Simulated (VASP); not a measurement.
# CaMg (Pm-3m) in VASP: single point with PBEsol

Aim: the single point of CaMg with PBEsol.

Program: VASP 6.6.1. These are calculated values, not measurements. Logs are shortened: lines on timing, memory, paths and dates and some standing lists are left out, and cuts for length are marked.

## (1) The structure

The structure is cubic, space group Pm-3m (No. 221). The conventional cell has a = 3.966 Å, b = 3.966 Å, c = 3.966 Å, α = 90.00°, β = 90.00°, γ = 90.00°. Ca (site symmetry m-3m) has 8 Mg at 3.43 Å as nearest neighbours. Around Mg (site symmetry m-3m) lie 8 Ca at 3.43 Å.

The cell comes from a database or a generator and needn't be the stable form of this composition.

## (2) Single point, PBEsol

Contents of INCAR:

```
  ALGO = Normal
  EDIFF = 1E-6
  ENCUT = 520
  GGA = PS
  ISIF = 2
  ISMEAR = -1
  LASPH = T
  LCHARG = F
  LREAL = F
  LWAVE = F
  NBANDS = 13
  NELM = 80
  PREC = Accurate
  SIGMA = 0.1
```

Contents of KPOINTS:

```
k-points
0
Gamma
  7 7 7
```

Contents of POSCAR:

```
CaMg
1.0
    3.9661380000      0.0000000000      0.0000000000
    0.0000000000      3.9661380000      0.0000000000
    0.0000000000      0.0000000000      3.9661380000
Ca Mg
1 1
Direct
    0.0000000000      0.0000000000      0.0000000000
    0.5000000000      0.5000000000      0.5000000000
```

Potentials or basis: VASP PAW PBE potentials, release 64 (Ca_sv, Mg).

Launch:

```sh
> cat potpaw_PBE.64/Ca_sv/POTCAR potpaw_PBE.64/Mg/POTCAR > POTCAR
> mpirun -np 1 vasp_std > vasp.out
```

OUTCAR:

```text
EDIFF = 1E-6
   ENCUT = 520
   GGA = PS
   ISIF = 2
   ISMEAR = -1
   LASPH = T
   LREAL = F
   NELM = 80
   PREC = Accurate

 ion  position               nearest neighbor table
   1  0.000  0.000  0.000-
   2  0.500  0.500  0.500-

  LATTYP: Found a simple cubic cell.
 ALAT       =     3.9661380000

  Lattice vectors:

 A1 = (   3.9661380000,   0.0000000000,   0.0000000000)
 A2 = (   0.0000000000,   3.9661380000,   0.0000000000)
 A3 = (   0.0000000000,   0.0000000000,   3.9661380000)

Analysis of symmetry for initial positions (statically):
=====================================================================
 Subroutine PRICEL returns:
 Original cell was already a primitive cell.

 Routine SETGRP: Setting up the symmetry group for a
 simple cubic supercell.

 Subroutine GETGRP returns: Found 48 space group operations
 (whereof 48 operations were pure point group operations)
 out of a pool of 48 trial point group operations.

The static configuration has the point symmetry O_h .

Analysis of symmetry for dynamics (positions and initial velocities):
=====================================================================
 Subroutine PRICEL returns:
 Original cell was already a primitive cell.

 Routine SETGRP: Setting up the symmetry group for a
 simple cubic supercell.

 Subroutine GETGRP returns: Found 48 space group operations
 (whereof 48 operations were pure point group operations)
 out of a pool of 48 trial point group operations.

The dynamic configuration has the point symmetry O_h .

 Subroutine INISYM returns: Found 48 space group operations
 (whereof 48 operations are pure point group operations),
 and found     1 'primitive' translations

----------------------------------------------------------------------------------------

                                     Primitive cell

  volume of cell :      62.3883

  direct lattice vectors                    reciprocal lattice vectors
     3.966138000  0.000000000  0.000000000     0.252134444  0.000000000  0.000000000
     0.000000000  3.966138000  0.000000000     0.000000000  0.252134444  0.000000000
     0.000000000  0.000000000  3.966138000     0.000000000  0.000000000  0.252134444

  length of vectors
     3.966138000  3.966138000  3.966138000     0.252134444  0.252134444  0.252134444

  position of ions in fractional coordinates (direct lattice)
     0.000000000  0.000000000  0.000000000
     0.500000000  0.500000000  0.500000000

  ion indices of the primitive-cell ions
   primitive index   ion index
                 1           1
                 2           2

----------------------------------------------------------------------------------------

 KPOINTS: k-points

Automatic generation of k-mesh.
 Grid dimensions read from file:
 generate k-points for:    7    7    7

 Generating k-lattice:

  Cartesian coordinates                     Fractional coordinates (reciprocal lattice)
     0.036019206  0.000000000  0.000000000     0.142857143  0.000000000  0.000000000
     0.000000000  0.036019206  0.000000000     0.000000000  0.142857143  0.000000000
     0.000000000  0.000000000  0.036019206     0.000000000  0.000000000  0.142857143

  Length of vectors
     0.036019206  0.036019206  0.036019206

  Shift w.r.t. Gamma in fractional coordinates (k-lattice)
     0.000000000  0.000000000  0.000000000

 Subroutine IBZKPT returns following result:
 ===========================================

 Found     20 irreducible k-points:

 Following reciprocal coordinates:
            Coordinates               Weight
  0.000000  0.000000  0.000000      1.000000
  0.142857  0.000000  0.000000      6.000000
  0.285714  0.000000  0.000000      6.000000
  0.428571  0.000000  0.000000      6.000000
  0.142857  0.142857  0.000000     12.000000
  0.285714  0.142857  0.000000     24.000000
[... 12 lines left out ...]
  0.428571  0.428571  0.285714     24.000000
  0.428571  0.428571  0.428571      8.000000
   k-points           NKPTS =     20   k-points in BZ     NKDIM =     20   number of bands    NBANDS=     13
   number of dos      NEDOS =    301   number of ions     NIONS =      2
   total plane-waves  NPLWV =  27000
   dimension x,y,z NGX =    30 NGY =   30 NGZ =   30
   dimension x,y,z NGXF=    60 NGYF=   60 NGZF=   60
   ions per type =               1   1
   NGX,Y,Z   is equivalent  to a cutoff of  12.57, 12.57, 12.57 a.u.
   NGXF,Y,Z  is equivalent  to a cutoff of  25.15, 25.15, 25.15 a.u.
 SYSTEM =  unknown system
   PREC   = accura    normal or accurate (medium, high low for compatibility)
   ISTART =      0    job   : 0-new  1-cont  2-samecut
   ICHARG =      2    charge: 1-file 2-atom 10-const
   ISPIN  =      1    spin polarized calculation?
   LNONCOLLINEAR =      F non collinear calculations
   LSORBIT =      F    spin-orbit coupling
   LASPH  =      T    aspherical Exc in radial PAW
   ENCUT  =  520.0 eV  38.22 Ry    6.18 a.u.   7.37  7.37  7.37*2*pi/ulx,y,z
   NELM   =     80;   NELMIN=  2; NELMDL= -5     # of ELM steps
   EDIFF  = 0.1E-05   stopping-criterion for ELM
   LREAL  =      F    real-space projection
   EDIFFG = 0.1E-04   stopping-criterion for IOM
   NSW    =      0    number of steps for IOM
   IBRION =     -1    ionic relax: 0-MD 1-quasi-New 2-CG
   NFREE  =      0    steps in history (QN), initial steepest desc. (CG)
   ISIF   =      2    stress and relaxation
   ISYM   =      2    0-nonsym 1-usesym 2-fastsym
   POTIM  = 0.5000    time-step for ionic-motion
   TEBEG  =    0.0;   TEEND  =   0.0 temperature during run
   PSTRESS=    0.0 pullay stress
   NELECT =      12.0000    total number of electrons
   NUPDOWN=      -1.0000    fix difference up-down
   EMIN   =  10.00;   EMAX   =-10.00  energy-range for DOS
   EFERMI =   0.00;   METHOD = LEGACY
   ISMEAR =    -1;   SIGMA  =   0.10  broadening in eV -4-tet -1-fermi 0-gaus
   EFERMI_NEDOS =   21; number of points for ismear=-14 and -15
   IALGO  =     38    algorithm
   IMIX   =      4    mixing-type and parameters
     AMIX     =   0.40;   BMIX     =  1.00
     AMIX_MAG =   1.60;   BMIX_MAG =  1.00
  volume/ion in A,a.u.               =      31.19       210.51
  Fermi-wavevector in a.u.,A,eV,Ry     =   0.945005  1.785800 12.150471  0.893034
  Thomas-Fermi vector in A             =   2.072865
   LORBIT       =      0    0 simple, 1 ext, 2 COOP (PROOUT), +10 PAW based schemes
   GGA     = PS    functional components
   LHFCALC =     F    Hartree Fock is set to
   AEXX    =    0.0000 exact exchange contribution
   IVDW    =     0    specifies the selected vdW correction
   LEPSILON=     F    determine dielectric tensor
   LRPA    =     F    only Hartree local field effects (RPA)
 non-spin polarized calculation
  energy-cutoff  :      520.00
  volume of cell :       62.39
 maximum number of plane-waves:      1743
 NGX is ok and might be reduce to    30
   NGX = 15   NGY = 15   NGZ = 15

 number of electron      11.9999995 magnetization

 Free energy of the ion-electron system (eV)
  ---------------------------------------------------
  ext. energy  EPLUGINS =         0.00000000
  ---------------------------------------------------
  free energy    TOTEN  =        -4.05434618 eV

  energy without entropy =       -4.00073977  energy(sigma->0) =       -4.02754297

 E-fermi :   2.0805     XC(G=0):  -8.2334

 val. band max:        2.0659623300   @ k =   0.2857   0.2857   0.0000
 cond. band min:       2.1932121116   @ k =   0.2857   0.2857   0.0000
 fundamental gap:      0.1272497816
 Fermi energy:         2.0804696015

 k-point     1 :       0.0000    0.0000    0.0000
  band No.  band energies     occupation
      1     -39.2097      2.00000
      2     -20.2668      2.00000
      3     -20.2668      2.00000
      4     -20.2668      2.00000
      5      -3.0238      2.00000
      6       3.1293      0.00006
      7       3.1293      0.00006
      8       5.9365      0.00000
      9       5.9365      0.00000
     10       5.9365      0.00000
     11       6.1367      0.00000
     12       6.1367      0.00000
     13       6.1367      0.00000

 k-point     2 :       0.1429    0.0000    0.0000
  band No.  band energies     occupation
      1     -39.2090      2.00000
      2     -20.2802      2.00000
      3     -20.2656      2.00000
      4     -20.2656      2.00000
      5      -2.8117      2.00000
      6       2.7507      0.00245
      7       3.2429      0.00002
      8       5.2852      0.00000
      9       5.2852      0.00000
     10       5.7839      0.00000
     11       5.9683      0.00000
     12       6.9262      0.00000
     13       6.9262      0.00000

 k-point     3 :       0.2857    0.0000    0.0000
  band No.  band energies     occupation
      1     -39.2072      2.00000
      2     -20.3104      2.00000
      3     -20.2630      2.00000
      4     -20.2630      2.00000
      5      -2.1926      2.00000
      6       1.5668      1.98831
      7       3.5372      0.00000
      8       4.7393      0.00000
      9       4.7393      0.00000
     10       5.9486      0.00000
     11       6.0420      0.00000
     12       7.9145      0.00000
     13       7.9145      0.00000
[... 241 lines left out ...]
 k-point    19 :       0.4286    0.4286    0.2857
  band No.  band energies     occupation
      1     -39.1997      2.00000
      2     -20.3210      2.00000
      3     -20.3207      2.00000
      4     -20.2957      2.00000
      5       0.6327      2.00000
      6       1.8791      1.76456
      7       1.9054      1.70407
      8       3.6731      0.00000
      9       4.5244      0.00000
     10       4.7957      0.00000
     11       5.4610      0.00000
     12       6.8345      0.00000
     13       7.2291      0.00000

 k-point    20 :       0.4286    0.4286    0.4286
  band No.  band energies     occupation
      1     -39.1983      2.00000
      2     -20.3183      2.00000
      3     -20.3180      2.00000
      4     -20.3180      2.00000
      5       1.2607      1.99945
      6       1.8959      1.72715
      7       1.8959      1.72715
      8       4.0036      0.00000
      9       4.5473      0.00000
     10       4.7031      0.00000
     11       4.7031      0.00000
     12       6.9342      0.00000
     13       6.9342      0.00000

------------------------ aborting loop because EDIFF is reached ----------------------------------------

  FORCE on cell =-STRESS in cart. coord.  units (eV):
  Direction    XX          YY          ZZ          XY          YZ          ZX
  --------------------------------------------------------------------------------------
  -------------------------------------------------------------------------------------
  Total       -0.2867483     -0.2867483     -0.2867483      0.0000000      0.0000000      0.0000000
  in kB       -7.3639023     -7.3639023     -7.3639023      0.0000000      0.0000000      0.0000000
  external PRESSURE =      -7.3639023 kB  Pullay stress =       0.0000000 kB

 VOLUME and BASIS-vectors are now :
 -----------------------------------------------------------------------------
  energy-cutoff  :      520.00
  volume of cell :       62.39
      direct lattice vectors                 reciprocal lattice vectors
     3.966138000  0.000000000  0.000000000     0.252134444  0.000000000  0.000000000
     0.000000000  3.966138000  0.000000000     0.000000000  0.252134444  0.000000000
     0.000000000  0.000000000  3.966138000     0.000000000  0.000000000  0.252134444

 POSITION                                       TOTAL-FORCE (eV/Angst)
 -----------------------------------------------------------------------------------
      0.00000      0.00000      0.00000         0.000000      0.000000      0.000000
      1.98307      1.98307      1.98307         0.000000      0.000000      0.000000
 -----------------------------------------------------------------------------------
    total drift:                                0.000000     -0.000000     -0.000000

  FREE ENERGIE OF THE ION-ELECTRON SYSTEM (eV)
  ---------------------------------------------------
  free  energy   TOTEN  =        -4.0543461826 eV

  energy  without entropy=       -4.0007397672  energy(sigma->0) =       -4.02754297
```

It took 6.3 s on 1 thread of Intel Xeon 6975P-C (Granite Rapids), shared host; peak memory 0.17 GiB.

Results:

```
Free energy            : -4.0543 eV
Pressure               : -0.7 GPa
Band gap on the k mesh : none (metal or under the smearing width)
```

Caveat: the PAW data sets were made with another functional, which shifts forces and pressure a little.
